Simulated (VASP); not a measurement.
# LaP (Fm-3m) in VASP: notebook, part 2 of 3

VASP 6.6.1. Earlier steps stand in the parts before.

**3. Single point, PBEsol (22.44 Å³/atom)**

This run uses another cell than the first one, of 22.44 Å³/atom.

Input file INCAR:

```
SYSTEM = LaP
ALGO     = Normal         ! electronic algorithm
EDIFF    = 1E-6           ! SCF threshold, eV
ENCUT    = 520            ! plane-wave cutoff, eV
GGA      = PS             ! functional
ISIF     = 2              ! what is computed and relaxed
ISMEAR   = 0              ! smearing method
LASPH    = .True.         ! aspherical terms in the spheres
LCHARG   = .False.        ! write CHGCAR
LREAL    = .False.        ! projectors in reciprocal space
LWAVE    = .False.        ! write WAVECAR
NBANDS   = 15             ! bands
NELM     = 60             ! most SCF steps
PREC     = Accurate       ! precision mode
SIGMA    = 0.05           ! smearing width, eV
```

Input file KPOINTS:

```
k-points
0
Gamma
  10 10 10
  0 0 0
```

Input file POSCAR:

```
LaP
1.0
    0.0000000000      2.8204598074      2.8204598074
    2.8204598074      0.0000000000      2.8204598074
    2.8204598074      2.8204598074      0.0000000000
La P
1 1
Direct
    0.0000000000      0.0000000000      0.0000000000
    0.5000000000      0.5000000000      0.5000000000
```

Potentials or basis: VASP PAW PBE potentials, release 64 (La, P).

Run with:

```
$ cat potpaw_PBE.64/La/POTCAR potpaw_PBE.64/P/POTCAR > POTCAR
$ mpirun -np 1 vasp_std > vasp.out
```

OUTCAR:

```text
SYSTEM = LaP
   EDIFF = 1E-6
   ENCUT = 520
   GGA = PS
   ISIF = 2
   ISMEAR = 0
   LASPH = .True.
   LREAL = .False.
   NELM = 60
   PREC = Accurate

 ion  position               nearest neighbor table
   1  0.000  0.000  0.000-   2 2.82   2 2.82   2 2.82   2 2.82   2 2.82   2 2.82
   2  0.500  0.500  0.500-   1 2.82   1 2.82   1 2.82   1 2.82   1 2.82   1 2.82

  LATTYP: Found a face centered cubic cell.
 ALAT       =     5.6409196148

  Lattice vectors:

 A1 = (   0.0000000000,   2.8204598074,   2.8204598074)
 A2 = (   2.8204598074,   0.0000000000,   2.8204598074)
 A3 = (   2.8204598074,   2.8204598074,   0.0000000000)

Analysis of symmetry for initial positions (statically):
=====================================================================
 Subroutine PRICEL returns:
 Original cell was already a primitive cell.

 Routine SETGRP: Setting up the symmetry group for a
 face centered cubic supercell.

 Subroutine GETGRP returns: Found 48 space group operations
 (whereof 48 operations were pure point group operations)
 out of a pool of 48 trial point group operations.

The static configuration has the point symmetry O_h .
[... 175 lines left out ...]
      5      -1.2178      2.00000
      6       8.4644      0.05865
      7       8.4644      0.05865
      8       8.4644      0.05865
      9       9.9656      0.00000
     10       9.9656      0.00000
     11       9.9656      0.00000
     12      11.1082      0.00000
     13      11.1082      0.00000
     14      11.5912      0.00000
[... 401 lines left out ...]
      2      -7.1373      2.00000
      3      -6.5345      2.00000
      4      -6.4904      2.00000
      5      -0.4234      2.00000
      6       6.6381      2.00000
      7       7.6050      2.00000
      8       8.0202      2.00000
      9       8.6536      0.00000
     10      11.9817      0.00000
     11      12.1017      0.00000
     12      12.1704      0.00000
     13      12.2097      0.00000
     14      12.4631      0.00000
     15      12.6206      0.00000

 [... further k-points ...]

------------------------ aborting loop because EDIFF is reached ----------------------------------------

  FORCE on cell =-STRESS in cart. coord.  units (eV):
  Direction    XX          YY          ZZ          XY          YZ          ZX
  --------------------------------------------------------------------------------------
  -------------------------------------------------------------------------------------
  Total        5.2655371      5.2655371      5.2655371      0.0000000      0.0000000      0.0000000
  in kB      188.0024551    188.0024551    188.0024551      0.0000000      0.0000000      0.0000000
  external PRESSURE =     188.0024551 kB  Pullay stress =       0.0000000 kB

 VOLUME and BASIS-vectors are now :
 -----------------------------------------------------------------------------
  energy-cutoff  :      520.00
  volume of cell :       44.87
      direct lattice vectors                 reciprocal lattice vectors
     0.000000000  2.820459807  2.820459807    -0.177276059  0.177276059  0.177276059
     2.820459807  0.000000000  2.820459807     0.177276059 -0.177276059  0.177276059
     2.820459807  2.820459807  0.000000000     0.177276059  0.177276059 -0.177276059

 POSITION                                       TOTAL-FORCE (eV/Angst)
 -----------------------------------------------------------------------------------
      0.00000      0.00000      0.00000         0.000000      0.000000     -0.000000
      2.82046      2.82046      2.82046        -0.000000     -0.000000      0.000000
 -----------------------------------------------------------------------------------
    total drift:                               -0.000000      0.000000      0.000000

  FREE ENERGIE OF THE ION-ELECTRON SYSTEM (eV)
  ---------------------------------------------------
  free  energy   TOTEN  =       -13.7910377939 eV

  energy  without entropy=      -13.7906793701  energy(sigma->0) =      -13.79085858
```

stdout:

```text
POSCAR found type information on POSCAR LaP
 POSCAR found :  2 types and       2 ions
 scaLAPACK will be used
 -----------------------------------------------------------------------------
|                                                                             |
|                                                                             |
|     You enforced a specific xc type in the INCAR file but a different       |
|     I HOPE YOU KNOW WHAT YOU ARE DOING!                                     |
|                                                                             |
 -----------------------------------------------------------------------------

 LDA part: xc-table for (Slater+PW92), standard interpolation
 POSCAR, INCAR and KPOINTS ok, starting setup
 FFT: planning ... GRIDC
 FFT: planning ... GRID_SOFT
 FFT: planning ... GRID
 WAVECAR not read
 entering main loop
```

It took 40 s on 1 thread of Intel Xeon Platinum 8259CL at 2.50GHz (Skylake/Cascade Lake), shared host; peak memory 0.2 GiB.

What came out:

```
Free energy            : -13.7910 eV
Pressure               : 18.8 GPa
Band gap on the k mesh : zero (bands 8 and 9 overlap by 0.28 eV)
```

Levels at points of the mesh, in eV from the Fermi level:
```
           k point  band 6  band 7  band 8  band 9  band 10  band 11
(0.00, 0.00, 0.00)    0.07    0.07    0.07    1.57     1.57     1.57
(0.50, 0.00, 0.00)   -3.64   -2.21   -2.21    2.91     3.45     3.45
(0.50, 0.50, 0.00)   -0.78   -0.39    0.10    0.10     3.74     3.79
```

Caveat: the cell stands under pressure; semilocal functionals underestimate gaps, and a narrow one can read as zero; the PAW data sets were made with another functional, which shifts forces and pressure a little; spin-orbit coupling is left out, which moves the levels of the heavy elements.

**4. Single point, PBEsol (23.51 Å³/atom)**

This run uses another cell than the first one, of 23.51 Å³/atom.

Input file INCAR:

```
SYSTEM = LaP
PREC = Accurate
ENCUT = 520
EDIFF = 1E-7
ISMEAR = 0
SIGMA = 0.05
LREAL = .FALSE.
LASPH = .TRUE.
NELM = 80
ALGO = Normal
ISIF = 2
LWAVE = .FALSE.
LCHARG = .TRUE.
GGA = PS
LELF = .TRUE.
LVHAR = .TRUE.
NBANDS = 15
```

Input file KPOINTS:

```
regular mesh
0
G
  10 10 10
  0 0 0
```

Input file POSCAR:

```
LaP
1.0
    0.0000000000      2.8645366112      2.8645366112
    2.8645366112      0.0000000000      2.8645366112
    2.8645366112      2.8645366112      0.0000000000
La P
1 1
Direct
    0.0000000000      0.0000000000      0.0000000000
    0.5000000000      0.5000000000      0.5000000000
```

Run with:

```
$ cat potpaw_PBE.64/La/POTCAR potpaw_PBE.64/P/POTCAR > POTCAR
$ mpirun -np 1 vasp_std > vasp.out
```

It took 48 s on 1 thread of Intel Xeon Platinum 8259CL at 2.50GHz (Skylake/Cascade Lake), shared host; peak memory 0.2 GiB.

It converged, with:

- Free energy: -13.9991 eV
- Pressure: 12.6 GPa
- Band gap on the k mesh: zero (bands 8 and 9 overlap by 0.16 eV)

Levels at points of the mesh, in eV from the Fermi level:
```
           k point  band 4  band 5  band 6  band 7  band 8  band 9  band 10  band 11  band 12  band 13
(0.00, 0.00, 0.00)  -14.69   -9.48    0.12    0.12    0.12    1.66     1.66     1.66     2.74     2.74
(0.50, 0.00, 0.00)  -14.77   -7.30   -3.47   -2.03   -2.03    2.87     3.37     3.37     3.82     3.82
(0.50, 0.50, 0.00)  -15.03   -9.18   -0.57   -0.51    0.07    0.07     3.62     3.66     3.78     3.78
```

Caveat: the cell stands under pressure; semilocal functionals underestimate gaps, and a narrow one can read as zero; the PAW data sets were made with another functional, which shifts forces and pressure a little; spin-orbit coupling is left out, which moves the levels of the heavy elements.

**5. Single point, PBEsol (24.57 Å³/atom)**

This run uses another cell than the first one, of 24.57 Å³/atom.

Input file INCAR:

```
SYSTEM = LaP
  PREC = Accurate
  ENCUT = 520
  EDIFF = 1E-6
  ISMEAR = 0
  SIGMA = 0.05
  LREAL = .False.
  LASPH = .True.
  NELM = 60
  ALGO = Normal
  ISIF = 2
  LWAVE = .False.
  LCHARG = .False.
  GGA = PS
  NBANDS = 15
```

Input file KPOINTS:

```
regular mesh
0
Gamma
  10 10 10
  0 0 0
```

Input file POSCAR:

```
LaP
1.0
    0.0000000000      2.9072971932      2.9072971932
    2.9072971932      0.0000000000      2.9072971932
    2.9072971932      2.9072971932      0.0000000000
La P
1 1
Direct
    0.0000000000      0.0000000000      0.0000000000
    0.5000000000      0.5000000000      0.5000000000
```

Run with:

```
$ cat potpaw_PBE.64/La/POTCAR potpaw_PBE.64/P/POTCAR > POTCAR
$ mpirun -np 1 vasp_std > vasp.out
```

Wall time 36 s (1 thread of Intel Xeon Platinum 8259CL at 2.50GHz (Skylake/Cascade Lake), shared host); peak memory 0.2 GiB.

Results (log left out):

* Free energy: -14.1328 eV
* Pressure: 7.6 GPa
* Band gap on the k mesh: zero (bands 8 and 9 overlap by 0.18 eV)

Levels at points of the mesh, in eV from the Fermi level:
| k point | band 4 | band 5 | band 6 | band 7 | band 8 | band 9 | band 10 | band 11 | band 12 | band 13 |
| --- | --- | --- | --- | --- | --- | --- | --- | --- | --- | --- |
| (0.00, 0.00, 0.00) | -14.84 | -9.38 | 0.12 | 0.12 | 0.12 | 1.70 | 1.70 | 1.70 | 2.71 | 2.71 |
| (0.50, 0.00, 0.00) | -14.91 | -7.42 | -3.35 | -1.92 | -1.92 | 2.79 | 3.23 | 3.23 | 3.63 | 3.63 |
| (0.50, 0.50, 0.00) | -15.14 | -9.05 | -0.65 | -0.44 | 0.02 | 0.02 | 3.45 | 3.49 | 3.60 | 3.60 |

Caveat: the cell stands under pressure; semilocal functionals underestimate gaps, and a narrow one can read as zero; the PAW data sets were made with another functional, which shifts forces and pressure a little; spin-orbit coupling is left out, which moves the levels of the heavy elements.

(Continued in part 3 of 3.)
